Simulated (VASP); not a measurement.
# Na3In (Fm-3m) in VASP: single point with PBEsol

Aim: the single point of Na3In with PBEsol.

Everything below comes from runs of VASP 6.6.1. Logs are shortened: lines on timing, memory, paths and dates and some standing lists are left out, and cuts for length are marked.

**1. Starting point**

It takes space group Fm-3m (No. 225, cubic). The conventional cell has a = 7.781 Å, b = 7.781 Å, c = 7.781 Å, α = 90.00°, β = 90.00°, γ = 90.00°. Around Na (site symmetry -43m) lie 4 Na at 3.37 Å and 4 In at 3.37 Å. Na (site symmetry m-3m) is surrounded by 8 Na at 3.37 Å. In (site symmetry m-3m) is surrounded by 8 Na at 3.37 Å.

The cell comes from a database or a generator and needn't be the stable form of this composition.

**2. Single point, PBEsol**

Input file INCAR:

```
PREC = Accurate ; ENCUT = 520
EDIFF = 1E-7 ; ISMEAR = 1
SIGMA = 0.1 ; LREAL = False
LASPH = True ; NELM = 60
ALGO = Normal ; ISIF = 2
LWAVE = False ; LCHARG = False
GGA = PS ; NBANDS = 25
```

Input file KPOINTS:

```
Automatic mesh
0
Gamma
  6 6 6
```

Input file POSCAR:

```
Na3In
1.0
    0.0000000000      3.8904590000      3.8904590000
    3.8904590000      0.0000000000      3.8904590000
    3.8904590000      3.8904590000      0.0000000000
Na In
3 1
Direct
    0.2500000000      0.2500000000      0.2500000000
    0.7500000000      0.7500000000      0.7500000000
    0.5000000000      0.5000000000      0.5000000000
    0.0000000000      0.0000000000      0.0000000000
```

Potentials or basis: VASP PAW PBE potentials, release 64 (Na_pv, In_d).

Command:

```console
$ cat potpaw_PBE.64/Na_pv/POTCAR potpaw_PBE.64/In_d/POTCAR > POTCAR
$ mpirun -np 1 vasp_std > vasp.out
```

OUTCAR:

```text
PREC = Accurate
   ENCUT = 520
   EDIFF = 1E-7
   ISMEAR = 1
   LREAL = False
   LASPH = True
   NELM = 60
   ISIF = 2
   GGA = PS

 ion  position               nearest neighbor table
   1  0.250  0.250  0.250-   4 3.37   4 3.37   4 3.37   4 3.37
   2  0.750  0.750  0.750-   4 3.37   4 3.37   4 3.37   4 3.37
   3  0.500  0.500  0.500-
   4  0.000  0.000  0.000-   2 3.37   2 3.37   2 3.37   1 3.37   2 3.37   1 3.37   1 3.37   1 3.37

  LATTYP: Found a face centered cubic cell.
 ALAT       =     7.7809180000

  Lattice vectors:

 A1 = (   0.0000000000,   3.8904590000,   3.8904590000)
 A2 = (   3.8904590000,   0.0000000000,   3.8904590000)
 A3 = (   3.8904590000,   3.8904590000,   0.0000000000)

Analysis of symmetry for initial positions (statically):
=====================================================================
 Subroutine PRICEL returns:
 Original cell was already a primitive cell.

 Routine SETGRP: Setting up the symmetry group for a
 face centered cubic supercell.

 Subroutine GETGRP returns: Found 48 space group operations
 (whereof 48 operations were pure point group operations)
 out of a pool of 48 trial point group operations.

The static configuration has the point symmetry O_h .

Analysis of symmetry for dynamics (positions and initial velocities):
=====================================================================
 Subroutine PRICEL returns:
 Original cell was already a primitive cell.

 Routine SETGRP: Setting up the symmetry group for a
 face centered cubic supercell.

 Subroutine GETGRP returns: Found 48 space group operations
 (whereof 48 operations were pure point group operations)
 out of a pool of 48 trial point group operations.

The dynamic configuration has the point symmetry O_h .

 Subroutine INISYM returns: Found 48 space group operations
 (whereof 48 operations are pure point group operations),
 and found     1 'primitive' translations

----------------------------------------------------------------------------------------

                                     Primitive cell

  volume of cell :     117.7694

  direct lattice vectors                    reciprocal lattice vectors
     0.000000000  3.890459000  3.890459000    -0.128519540  0.128519540  0.128519540
     3.890459000  0.000000000  3.890459000     0.128519540 -0.128519540  0.128519540
     3.890459000  3.890459000  0.000000000     0.128519540  0.128519540 -0.128519540

  length of vectors
     5.501939882  5.501939882  5.501939882     0.222602373  0.222602373  0.222602373

  position of ions in fractional coordinates (direct lattice)
     0.250000000  0.250000000  0.250000000
     0.750000000  0.750000000  0.750000000
     0.500000000  0.500000000  0.500000000
     0.000000000  0.000000000  0.000000000

  ion indices of the primitive-cell ions
   primitive index   ion index
                 1           1
                 2           2
                 3           3
                 4           4

----------------------------------------------------------------------------------------

 KPOINTS: Automatic mesh

Automatic generation of k-mesh.
 Grid dimensions read from file:
 generate k-points for:    6    6    6

 Generating k-lattice:

  Cartesian coordinates                     Fractional coordinates (reciprocal lattice)
    -0.021419923  0.021419923  0.021419923     0.166666667  0.000000000  0.000000000
     0.021419923 -0.021419923  0.021419923     0.000000000  0.166666667  0.000000000
     0.021419923  0.021419923 -0.021419923     0.000000000  0.000000000  0.166666667

  Length of vectors
     0.037100395  0.037100395  0.037100395

  Shift w.r.t. Gamma in fractional coordinates (k-lattice)
     0.000000000  0.000000000  0.000000000

 Subroutine IBZKPT returns following result:
 ===========================================

 Found     16 irreducible k-points:

 Following reciprocal coordinates:
            Coordinates               Weight
  0.000000  0.000000  0.000000      1.000000
  0.166667  0.000000  0.000000      8.000000
  0.333333  0.000000  0.000000      8.000000
  0.500000  0.000000  0.000000      4.000000
  0.166667  0.166667  0.000000      6.000000
  0.333333  0.166667  0.000000     24.000000
[... 8 lines left out ...]
 -0.333333  0.333333  0.166667     24.000000
 -0.333333  0.500000  0.166667     12.000000
   k-points           NKPTS =     16   k-points in BZ     NKDIM =     16   number of bands    NBANDS=     25
   number of dos      NEDOS =    301   number of ions     NIONS =      4
   total plane-waves  NPLWV =  74088
   dimension x,y,z NGX =    42 NGY =   42 NGZ =   42
   dimension x,y,z NGXF=    84 NGYF=   84 NGZF=   84
   ions per type =               3   1
   NGX,Y,Z   is equivalent  to a cutoff of  12.69, 12.69, 12.69 a.u.
   NGXF,Y,Z  is equivalent  to a cutoff of  25.38, 25.38, 25.38 a.u.
 SYSTEM =  unknown system
   PREC   = accura    normal or accurate (medium, high low for compatibility)
   ISTART =      0    job   : 0-new  1-cont  2-samecut
   ICHARG =      2    charge: 1-file 2-atom 10-const
   ISPIN  =      1    spin polarized calculation?
   LNONCOLLINEAR =      F non collinear calculations
   LSORBIT =      F    spin-orbit coupling
   LASPH  =      T    aspherical Exc in radial PAW
   ENCUT  =  520.0 eV  38.22 Ry    6.18 a.u.  10.23 10.23 10.23*2*pi/ulx,y,z
   NELM   =     60;   NELMIN=  2; NELMDL= -5     # of ELM steps
   EDIFF  = 0.1E-06   stopping-criterion for ELM
   LREAL  =      F    real-space projection
   EDIFFG = 0.1E-05   stopping-criterion for IOM
   NSW    =      0    number of steps for IOM
   IBRION =     -1    ionic relax: 0-MD 1-quasi-New 2-CG
   NFREE  =      0    steps in history (QN), initial steepest desc. (CG)
   ISIF   =      2    stress and relaxation
   ISYM   =      2    0-nonsym 1-usesym 2-fastsym
   POTIM  = 0.5000    time-step for ionic-motion
   TEBEG  =    0.0;   TEEND  =   0.0 temperature during run
   PSTRESS=    0.0 pullay stress
   NELECT =      34.0000    total number of electrons
   NUPDOWN=      -1.0000    fix difference up-down
   EMIN   =  10.00;   EMAX   =-10.00  energy-range for DOS
   EFERMI =   0.00;   METHOD = LEGACY
   ISMEAR =     1;   SIGMA  =   0.10  broadening in eV -4-tet -1-fermi 0-gaus
   EFERMI_NEDOS =   21; number of points for ismear=-14 and -15
   IALGO  =     38    algorithm
   IMIX   =      4    mixing-type and parameters
     AMIX     =   0.40;   BMIX     =  1.00
     AMIX_MAG =   1.60;   BMIX_MAG =  1.00
  volume/ion in A,a.u.               =      29.44       198.69
  Fermi-wavevector in a.u.,A,eV,Ry     =   1.081991  2.044666 15.928401  1.170704
  Thomas-Fermi vector in A             =   2.218021
   LORBIT       =      0    0 simple, 1 ext, 2 COOP (PROOUT), +10 PAW based schemes
   GGA     = PS    functional components
   LHFCALC =     F    Hartree Fock is set to
   AEXX    =    0.0000 exact exchange contribution
   IVDW    =     0    specifies the selected vdW correction
   LEPSILON=     F    determine dielectric tensor
   LRPA    =     F    only Hartree local field effects (RPA)
 non-spin polarized calculation
 Methfessel and Paxton  Order N= 1 SIGMA  =   0.10
  energy-cutoff  :      520.00
  volume of cell :      117.77
 maximum number of plane-waves:      3218
 NGX is ok and might be reduce to    42
   NGX = 21   NGY = 21   NGZ = 21

 number of electron      34.0000037 magnetization

 Free energy of the ion-electron system (eV)
  ---------------------------------------------------
  ext. energy  EPLUGINS =         0.00000000
  ---------------------------------------------------
  free energy    TOTEN  =        -7.33006700 eV

  energy without entropy =       -7.32440501  energy(sigma->0) =       -7.32817967

 E-fermi :   2.0059     XC(G=0):  -7.8213

 val. band max:        1.9721526375   @ k =   0.5000   0.3333   0.0000
 cond. band min:       2.0276920981   @ k =   0.5000   0.3333   0.1667
 fundamental gap:      0.0555394606
 Fermi energy:         2.0059219142

 k-point     1 :       0.0000    0.0000    0.0000
  band No.  band energies     occupation
      1     -22.6267      2.00000
      2     -22.6267      2.00000
      3     -22.6267      2.00000
      4     -22.2375      2.00000
      5     -22.2375      2.00000
      6     -22.2375      2.00000
[... 17 lines left out ...]
     24       7.2537      0.00000
     25       7.2588      0.00000

 k-point     2 :       0.1667    0.0000    0.0000
  band No.  band energies     occupation
      1     -22.6269      2.00000
      2     -22.6269      2.00000
      3     -22.6268      2.00000
      4     -22.2367      2.00000
      5     -22.2367      2.00000
      6     -22.2364      2.00000
[... 17 lines left out ...]
     24       6.2891      0.00000
     25       6.8902      0.00000

 k-point     3 :       0.3333    0.0000    0.0000
  band No.  band energies     occupation
      1     -22.6271      2.00000
      2     -22.6271      2.00000
      3     -22.6269      2.00000
      4     -22.2344      2.00000
      5     -22.2344      2.00000
      6     -22.2341      2.00000
[... 17 lines left out ...]
     24       7.2129      0.00000
     25       7.6221      0.00000

 k-point     4 :       0.5000    0.0000    0.0000
  band No.  band energies     occupation
      1     -22.6273      2.00000
      2     -22.6273      2.00000
      3     -22.6270      2.00000
      4     -22.2323      2.00000
      5     -22.2321      2.00000
      6     -22.2321      2.00000
[... 17 lines left out ...]
     24       8.4972      0.00000
     25       9.0910      0.00000
[... 253 lines left out ...]
 k-point    14 :       0.5000    0.3333    0.1667
  band No.  band energies     occupation
      1     -22.6276      2.00000
      2     -22.6273      2.00000
      3     -22.6267      2.00000
      4     -22.2379      2.00000
      5     -22.2362      2.00000
      6     -22.2341      2.00000
[... 17 lines left out ...]
     24       8.5475      0.00000
     25       8.8401      0.00000

 k-point    15 :      -0.3333    0.3333    0.1667
  band No.  band energies     occupation
      1     -22.6277      2.00000
      2     -22.6271      2.00000
      3     -22.6270      2.00000
      4     -22.2386      2.00000
      5     -22.2372      2.00000
      6     -22.2314      2.00000
[... 17 lines left out ...]
     24       8.3325      0.00000
     25       9.4020      0.00000

 k-point    16 :      -0.3333    0.5000    0.1667
  band No.  band energies     occupation
      1     -22.6279      2.00000
      2     -22.6275      2.00000
      3     -22.6266      2.00000
      4     -22.2401      2.00000
      5     -22.2376      2.00000
      6     -22.2340      2.00000
[... 17 lines left out ...]
     24       9.1019      0.00000
     25       9.9992      0.00000

------------------------ aborting loop because EDIFF is reached ----------------------------------------

  FORCE on cell =-STRESS in cart. coord.  units (eV):
  Direction    XX          YY          ZZ          XY          YZ          ZX
  --------------------------------------------------------------------------------------
  -------------------------------------------------------------------------------------
  Total       -0.1505036     -0.1505036     -0.1505036      0.0000000      0.0000000     -0.0000000
  in kB       -2.0475053     -2.0475053     -2.0475053      0.0000000      0.0000000     -0.0000000
  external PRESSURE =      -2.0475053 kB  Pullay stress =       0.0000000 kB

 VOLUME and BASIS-vectors are now :
 -----------------------------------------------------------------------------
  energy-cutoff  :      520.00
  volume of cell :      117.77
      direct lattice vectors                 reciprocal lattice vectors
     0.000000000  3.890459000  3.890459000    -0.128519540  0.128519540  0.128519540
     3.890459000  0.000000000  3.890459000     0.128519540 -0.128519540  0.128519540
     3.890459000  3.890459000  0.000000000     0.128519540  0.128519540 -0.128519540

 POSITION                                       TOTAL-FORCE (eV/Angst)
 -----------------------------------------------------------------------------------
      1.94523      1.94523      1.94523        -0.000000      0.000000     -0.000000
      5.83569      5.83569      5.83569        -0.000000     -0.000000     -0.000000
      3.89046      3.89046      3.89046         0.000000     -0.000000      0.000000
      0.00000      0.00000      0.00000         0.000000     -0.000000      0.000000
 -----------------------------------------------------------------------------------
    total drift:                               -0.000000     -0.000000      0.000000

  FREE ENERGIE OF THE ION-ELECTRON SYSTEM (eV)
  ---------------------------------------------------
  free  energy   TOTEN  =        -7.3300669987 eV

  energy  without entropy=       -7.3244050053  energy(sigma->0) =       -7.32817967
```

Run time: 35 s. Hardware: 1 thread of Intel Xeon Platinum 8488C (Sapphire Rapids), shared host; peak memory 0.26 GiB.

What came out:

```
Free energy            : -7.3301 eV
Pressure               : -0.2 GPa
Band gap on the k mesh : none (metal or under the smearing width)
```

Caveat: the PAW data sets were made with another functional, which shifts forces and pressure a little.
